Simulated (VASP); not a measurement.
# Al15CoN16 (a cell with a defect) in VASP: single point with PBEsol+U

Aim: the single point of Al15CoN16 (a cell with a defect) with PBEsol+U.

Program: VASP 6.6.1. These are calculated values, not measurements. Logs are shortened: lines on timing, memory, paths and dates and some standing lists are left out, and cuts for length are marked.

## 1. The structure

The cell holds a defect, 32 atoms: a = 6.220 Å, b = 6.220 Å, c = 9.960 Å, α = 90.00°, β = 90.00°, γ = 120.00°.

## 2. Single point, PBEsol+U

File INCAR:

```
SYSTEM = Al15CoN16
  PREC = Accurate
  ENCUT = 450
  EDIFF = 1E-5
  ISMEAR = 0
  SIGMA = 0.03
  LREAL = Auto
  LASPH = .TRUE.
  NELM = 120
  ALGO = Normal
  ISIF = 2
  LWAVE = .FALSE.
  LCHARG = .FALSE.
  LMAXMIX = 4
  LDAU = .TRUE.
  LDAUTYPE = 2
  LDAUL = 2 -1 -1
  LDAUU = 4 0 0
  LDAUJ = 0 0 0
  LDAUPRINT = 1
  GGA = PS
  LORBIT = 11
  KPAR = 4
```

File KPOINTS:

```
Automatic mesh
0
G
  3 3 2
  0 0 0
```

File POSCAR:

```
Al15CoN16
1.0
    6.2200008610      0.0000000000      0.0000000000
   -3.1100004305      5.3866787572      0.0000000000
    0.0000000000      0.0000000000      9.9600000000
Co Al N
1 15 16
Direct
    0.3333333333      0.1666666667      0.0000000000
    0.3333333333      0.1666666667      0.5000000000
    0.3333333333      0.6666666667      0.0000000000
    0.3333333333      0.6666666667      0.5000000000
    0.8333333333      0.1666666667      0.0000000000
    0.8333333333      0.1666666667      0.5000000000
    0.8333333333      0.6666666667      0.0000000000
    0.8333333333      0.6666666667      0.5000000000
    0.1666666667      0.3333333333      0.2500000000
    0.1666666667      0.3333333333      0.7500000000
    0.1666666667      0.8333333333      0.2500000000
    0.1666666667      0.8333333333      0.7500000000
    0.6666666667      0.3333333333      0.2500000000
    0.6666666667      0.3333333333      0.7500000000
    0.6666666667      0.8333333333      0.2500000000
    0.6666666667      0.8333333333      0.7500000000
    0.3333333333      0.1666666667      0.1910000000
    0.3333333333      0.1666666667      0.6910000000
    0.3333333333      0.6666666667      0.1910000000
    0.3333333333      0.6666666667      0.6910000000
    0.8333333333      0.1666666667      0.1910000000
    0.8333333333      0.1666666667      0.6910000000
    0.8333333333      0.6666666667      0.1910000000
    0.8333333333      0.6666666667      0.6910000000
    0.1666666667      0.3333333333      0.4410000000
    0.1666666667      0.3333333333      0.9410000000
    0.1666666667      0.8333333333      0.4410000000
    0.1666666667      0.8333333333      0.9410000000
    0.6666666667      0.3333333333      0.4410000000
    0.6666666667      0.3333333333      0.9410000000
    0.6666666667      0.8333333333      0.4410000000
    0.6666666667      0.8333333333      0.9410000000
```

Potentials or basis: VASP PAW PBE potentials, release 64 (Co, Al, N).

Launch:

```console
$ cat potpaw_PBE.64/Co/POTCAR potpaw_PBE.64/Al/POTCAR potpaw_PBE.64/N/POTCAR > POTCAR
$ mpirun -np 4 vasp_std > vasp.out
```

OUTCAR:

```text
SYSTEM = Al15CoN16
   PREC = Accurate
   ENCUT = 450
   EDIFF = 1E-5
   ISMEAR = 0
   LREAL = Auto
   LASPH = .TRUE.
   NELM = 120
   ISIF = 2
   GGA = PS
   LORBIT = 11

 ion  position               nearest neighbor table
   1  0.333  0.167  0.000-  26 1.89  30 1.89  28 1.89  17 1.90   9 3.07  10 3.07  13 3.07  14 3.07
                            11 3.07  12 3.07   5 3.11   5 3.11   7 3.11   3 3.11   3 3.11   7 3.11
   2  0.333  0.167  0.500-  25 1.89  29 1.89  27 1.89  18 1.90   9 3.07  10 3.07  13 3.07  14 3.07
                            11 3.07  12 3.07   6 3.11   6 3.11   8 3.11   4 3.11   4 3.11   8 3.11
   3  0.333  0.667  0.000-  28 1.89  32 1.89  26 1.89  19 1.90  11 3.07  12 3.07  15 3.07  16 3.07
                             9 3.07  10 3.07   7 3.11   7 3.11   1 3.11   1 3.11   5 3.11   5 3.11
   4  0.333  0.667  0.500-  27 1.89  31 1.89  25 1.89  20 1.90  11 3.07  12 3.07  15 3.07  16 3.07
                             9 3.07  10 3.07   8 3.11   8 3.11   2 3.11   2 3.11   6 3.11   6 3.11
   5  0.833  0.167  0.000-  30 1.89  26 1.89  32 1.89  21 1.90  13 3.07  14 3.07   9 3.07  10 3.07
                            15 3.07  16 3.07   1 3.11   1 3.11   7 3.11   7 3.11   3 3.11   3 3.11
   6  0.833  0.167  0.500-  29 1.89  25 1.89  31 1.89  22 1.90  13 3.07  14 3.07   9 3.07  10 3.07
                            15 3.07  16 3.07   2 3.11   2 3.11   8 3.11   8 3.11   4 3.11   4 3.11
   7  0.833  0.667  0.000-  32 1.89  28 1.89  30 1.89  23 1.90  15 3.07  16 3.07  11 3.07  12 3.07
                            13 3.07  14 3.07   3 3.11   3 3.11   5 3.11   5 3.11   1 3.11   1 3.11
   8  0.833  0.667  0.500-  31 1.89  27 1.89  29 1.89  24 1.90  15 3.07  16 3.07  11 3.07  12 3.07
                            13 3.07  14 3.07   4 3.11   4 3.11   6 3.11   6 3.11   2 3.11   2 3.11
   9  0.167  0.333  0.250-  17 1.89  21 1.89  19 1.89  25 1.90   1 3.07   2 3.07   5 3.07   6 3.07
[... 17 lines left out ...]
  19  0.333  0.667  0.191-  11 1.89  15 1.89   9 1.89   3 1.90
  20  0.333  0.667  0.691-  12 1.89  16 1.89  10 1.89   4 1.90
  21  0.833  0.167  0.191-  13 1.89   9 1.89  15 1.89   5 1.90
  22  0.833  0.167  0.691-  14 1.89  10 1.89  16 1.89   6 1.90
[... 8 lines left out ...]
  31  0.667  0.833  0.441-   8 1.89   4 1.89   6 1.89  15 1.90
  32  0.667  0.833  0.941-   7 1.89   3 1.89   5 1.89  16 1.90

  LATTYP: Found a hexagonal cell.
 ALAT       =     6.2200008610
 C/A-ratio  =     1.6012859520

  Lattice vectors:

 A1 = (   6.2200008610,   0.0000000000,   0.0000000000)
 A2 = (  -3.1100004305,   5.3866787572,   0.0000000000)
 A3 = (   0.0000000000,   0.0000000000,   9.9600000000)

Analysis of symmetry for initial positions (statically):
=====================================================================
 Subroutine PRICEL returns:
 Original cell was already a primitive cell.

 Routine SETGRP: Setting up the symmetry group for a
 hexagonal supercell.

 Subroutine GETGRP returns: Found  6 space group operations
 (whereof  2 operations were pure point group operations)
 out of a pool of 24 trial point group operations.

The static configuration has the point symmetry C_1h.
 The point group associated with its full space group is C_3v.

Analysis of symmetry for dynamics (positions and initial velocities):
=====================================================================
 Subroutine PRICEL returns:
 Original cell was already a primitive cell.

 Routine SETGRP: Setting up the symmetry group for a
 hexagonal supercell.

 Subroutine GETGRP returns: Found  6 space group operations
 (whereof  2 operations were pure point group operations)
 out of a pool of 24 trial point group operations.

The dynamic configuration has the point symmetry C_1h.
 The point group associated with its full space group is C_3v.

 Subroutine INISYM returns: Found  6 space group operations
 (whereof  2 operations are pure point group operations),
 and found     1 'primitive' translations

----------------------------------------------------------------------------------------

                                     Primitive cell

[... 146 lines left out ...]
   ISMEAR =     0;   SIGMA  =   0.03  broadening in eV -4-tet -1-fermi 0-gaus
   EFERMI_NEDOS =   21; number of points for ismear=-14 and -15
   IALGO  =     38    algorithm
   IMIX   =      4    mixing-type and parameters
     AMIX     =   0.40;   BMIX     =  1.00
     AMIX_MAG =   1.60;   BMIX_MAG =  1.00
  volume/ion in A,a.u.               =      10.43        70.37
  Fermi-wavevector in a.u.,A,eV,Ry     =   1.207775  2.282364 19.847107  1.458721
  Thomas-Fermi vector in A             =   2.343403
   LORBIT       =     11    0 simple, 1 ext, 2 COOP (PROOUT), +10 PAW based schemes
 LDA+U is selected, type is set to LDAUTYPE =  2
   angular momentum for each species LDAUL =     2   -1   -1
   U (eV)           for each species LDAUU =   4.0  0.0  0.0
   J (eV)           for each species LDAUJ =   0.0  0.0  0.0
   GGA     = PS    functional components
   LHFCALC =     F    Hartree Fock is set to
   AEXX    =    0.0000 exact exchange contribution
   IVDW    =     0    specifies the selected vdW correction
   LEPSILON=     F    determine dielectric tensor
   LRPA    =     F    only Hartree local field effects (RPA)
 non-spin polarized calculation
 Gauss-broadening in eV      SIGMA  =   0.03
  energy-cutoff  :      450.00
  volume of cell :      333.71
 maximum number of plane-waves:      7283
 NGX is ok and might be reduce to    48
   NGX = 21   NGY = 21   NGZ = 35

atom =   1  type =  1  l = 2

 onsite density matrix

spin component  1

  0.7641 -0.0000  0.0000  0.1036  0.0000
 -0.0000  0.9134  0.0000  0.0000  0.1036
  0.0000  0.0000  0.3779 -0.0000  0.0000
  0.1036  0.0000 -0.0000  0.9134  0.0000
  0.0000  0.1036  0.0000  0.0000  0.7641

spin component  2

  0.7641 -0.0000  0.0000  0.1036  0.0000
 -0.0000  0.9134  0.0000  0.0000  0.1036
  0.0000  0.0000  0.3779 -0.0000  0.0000
  0.1036  0.0000 -0.0000  0.9134  0.0000
  0.0000  0.1036  0.0000  0.0000  0.7641

 occupancies and eigenvectors

  o =  0.3779  v =  0.0000 -0.0000 -1.0000 -0.0000  0.0000  0.0000  0.0000  0.0000  0.0000  0.0000      0.0000  0.0000  0.0000  0.0000  0.0000  0.0000  0.0000  0.0000  0.0000  0.0000
  o =  0.3779  v =  0.0000  0.0000  0.0000  0.0000  0.0000  0.0000 -0.0000 -1.0000 -0.0000  0.0000      0.0000  0.0000  0.0000  0.0000  0.0000  0.0000  0.0000  0.0000  0.0000  0.0000
  o =  0.7111  v =  0.0000  0.0000  0.0000  0.0000  0.0000  0.8901  0.0000 -0.0000 -0.4558 -0.0001      0.0000  0.0000  0.0000  0.0000  0.0000  0.0000  0.0000  0.0000  0.0000  0.0000
  o =  0.7111  v =  0.8901  0.0000 -0.0000 -0.4558 -0.0001  0.0000  0.0000  0.0000  0.0000  0.0000      0.0000  0.0000  0.0000  0.0000  0.0000  0.0000  0.0000  0.0000  0.0000  0.0000
  o =  0.7111  v =  0.0000  0.0000  0.0000  0.0000  0.0000 -0.0001  0.4558 -0.0000  0.0000 -0.8901      0.0000  0.0000  0.0000  0.0000  0.0000  0.0000  0.0000  0.0000  0.0000  0.0000
  o =  0.7111  v = -0.0001  0.4558 -0.0000  0.0000 -0.8901  0.0000  0.0000  0.0000  0.0000  0.0000      0.0000  0.0000  0.0000  0.0000  0.0000  0.0000  0.0000  0.0000  0.0000  0.0000
  o =  0.9665  v = -0.4558  0.0000  0.0000 -0.8901  0.0000  0.0000  0.0000  0.0000  0.0000  0.0000      0.0000  0.0000  0.0000  0.0000  0.0000  0.0000  0.0000  0.0000  0.0000  0.0000
  o =  0.9665  v =  0.0000  0.0000  0.0000  0.0000  0.0000 -0.4558  0.0000  0.0000 -0.8901  0.0000      0.0000  0.0000  0.0000  0.0000  0.0000  0.0000  0.0000  0.0000  0.0000  0.0000
  o =  0.9665  v =  0.0000  0.8901  0.0000  0.0000  0.4558  0.0000  0.0000  0.0000  0.0000  0.0000      0.0000  0.0000  0.0000  0.0000  0.0000  0.0000  0.0000  0.0000  0.0000  0.0000
  o =  0.9665  v =  0.0000  0.0000  0.0000  0.0000  0.0000  0.0000  0.8901  0.0000  0.0000  0.4558      0.0000  0.0000  0.0000  0.0000  0.0000  0.0000  0.0000  0.0000  0.0000  0.0000

 number of electron     133.9999974 magnetization

 Free energy of the ion-electron system (eV)
  ---------------------------------------------------
  ext. energy  EPLUGINS =         0.00000000
  ---------------------------------------------------
  free energy    TOTEN  =      -245.53826519 eV

  energy without entropy =     -245.53469891  energy(sigma->0) =     -245.53648205

 E-fermi :   7.7550     XC(G=0): -11.1746

 val. band max:        7.7480858817   @ k =   0.3333   0.3333   0.0000
 cond. band min:       7.7619291258   @ k =   0.3333   0.3333   0.5000
 fundamental gap:      0.0138432441
 Fermi energy:         7.7550075038

 k-point     1 :       0.0000    0.0000    0.0000
  band No.  band energies     occupation
      1      -9.1402      2.00000
      2      -8.2673      2.00000
      3      -8.2070      2.00000
      4      -7.1904      2.00000
      5      -7.1904      2.00000
      6      -7.1430      2.00000
[... 481 lines left out ...]
     78      13.1425      0.00000
     79      13.1536      0.00000
 [bands above 79 left out]

------------------------ aborting loop because EDIFF is reached ----------------------------------------

  FORCE on cell =-STRESS in cart. coord.  units (eV):
  Direction    XX          YY          ZZ          XY          YZ          ZX
  --------------------------------------------------------------------------------------
  -------------------------------------------------------------------------------------
  Total       -0.2744520     -0.2744520     -2.7007543      0.0000000     -0.0000000      0.0000000
  in kB       -1.3176683     -1.3176683    -12.9665607      0.0000000     -0.0000000      0.0000000
  external PRESSURE =      -5.2006324 kB  Pullay stress =       0.0000000 kB

 VOLUME and BASIS-vectors are now :
 -----------------------------------------------------------------------------
  energy-cutoff  :      450.00
  volume of cell :      333.71
      direct lattice vectors                 reciprocal lattice vectors
     6.220000861  0.000000000  0.000000000     0.160771682  0.092821574  0.000000000
    -3.110000430  5.386678757  0.000000000     0.000000000  0.185643148  0.000000000
     0.000000000  0.000000000  9.960000000     0.000000000  0.000000000  0.100401606

 POSITION                                       TOTAL-FORCE (eV/Angst)
 -----------------------------------------------------------------------------------
      1.55500      0.89778      0.00000        -0.000000     -0.000000     -0.254191
      1.55500      0.89778      4.98000        -0.000000     -0.000000      0.081709
     -0.00000      3.59112      0.00000         0.241435      0.139393      0.241046
     -0.00000      3.59112      4.98000         0.046222      0.026686     -0.029252
      4.66500      0.89778      0.00000        -0.000000     -0.278785      0.241046
      4.66500      0.89778      4.98000         0.000000     -0.053373     -0.029252
[... 24 lines left out ...]
      1.55500      4.48890      4.39236        -0.000000     -0.000000      0.051859
      1.55500      4.48890      9.37236        -0.000000     -0.000000     -0.142377
 -----------------------------------------------------------------------------------
    total drift:                               -0.000002      0.000003      0.028068

  FREE ENERGIE OF THE ION-ELECTRON SYSTEM (eV)
  ---------------------------------------------------
  free  energy   TOTEN  =      -245.5382651945 eV

  energy  without entropy=     -245.5346989147  energy(sigma->0) =     -245.53648205

 total charge

# of ion       s       p       d       tot
------------------------------------------
    1        0.475   0.586   7.428   8.489
    2        0.369   0.444   0.000   0.813
    3        0.371   0.442   0.000   0.813
    4        0.369   0.443   0.000   0.812
    5        0.371   0.442   0.000   0.813
    6        0.369   0.443   0.000   0.812
[... 24 lines left out ...]
   31        1.223   2.614   0.000   3.837
   32        1.222   2.614   0.000   3.837
--------------------------------------------------
tot         25.644  48.766   7.428  81.838
```

It took 85 s on 4 MPI ranks of Intel Xeon Platinum 8488C (Sapphire Rapids), shared host; peak memory 0.43 GiB.

Results:

| Quantity | Value |
| --- | --- |
| Free energy | -245.5383 eV |
| Largest force | 0.374 eV/Å |
| Band gap on the k mesh | none (metal or under the smearing width) |
| Valence electrons inside the program's atomic spheres | Co 8.49; Al 0.81; N 3.79, 3.84, 3.78 |

Forces in eV/Å, atoms in the order of the input:
```
Co   0.000  0.000 -0.254
Al   0.000  0.000  0.082
Al   0.241  0.139  0.241
Al   0.046  0.027 -0.029
Al   0.000 -0.279  0.241
Al   0.000 -0.053 -0.029
Al  -0.241  0.139  0.241
Al  -0.046  0.027 -0.029
Al  -0.170  0.098 -0.266
Al   0.051 -0.030 -0.027
Al   0.000 -0.196 -0.266
Al   0.000  0.059 -0.027
Al   0.170  0.098 -0.266
Al  -0.051 -0.030 -0.027
Al   0.000  0.000 -0.115
Al   0.000  0.000  0.144
N    0.000  0.000 -0.183
N    0.000  0.000 -0.035
N   -0.039 -0.022  0.074
N   -0.003 -0.002 -0.047
N    0.000  0.045  0.074
N    0.000  0.003 -0.047
N    0.039 -0.022  0.074
N    0.003 -0.002 -0.047
N    0.064 -0.037  0.000
N   -0.271  0.156  0.204
N    0.000  0.073  0.000
N    0.000 -0.313  0.204
N   -0.064 -0.037  0.000
N    0.271  0.156  0.204
N    0.000  0.000  0.052
N    0.000  0.000 -0.142
```

Eigenvalues of the final occupation matrices:
```csv
site,spin,trace,eigenvalues
site 1 d,1,3.73,0.38 0.71 0.71 0.97 0.97
site 1 d,2,3.73,0.38 0.71 0.71 0.97 0.97
```

Caveat: the k mesh is coarse (spacing up to 0.39 Å⁻¹), so the values aren't converged; the cutoff is under 1.25 times the usual one of these potentials, so pressure, stress and relaxed cells hold a basis-set (Pulay) error; the PAW data sets were made with another functional, which shifts forces and pressure a little; the run has no spin polarisation; U without spin polarisation on a metal has little footing.
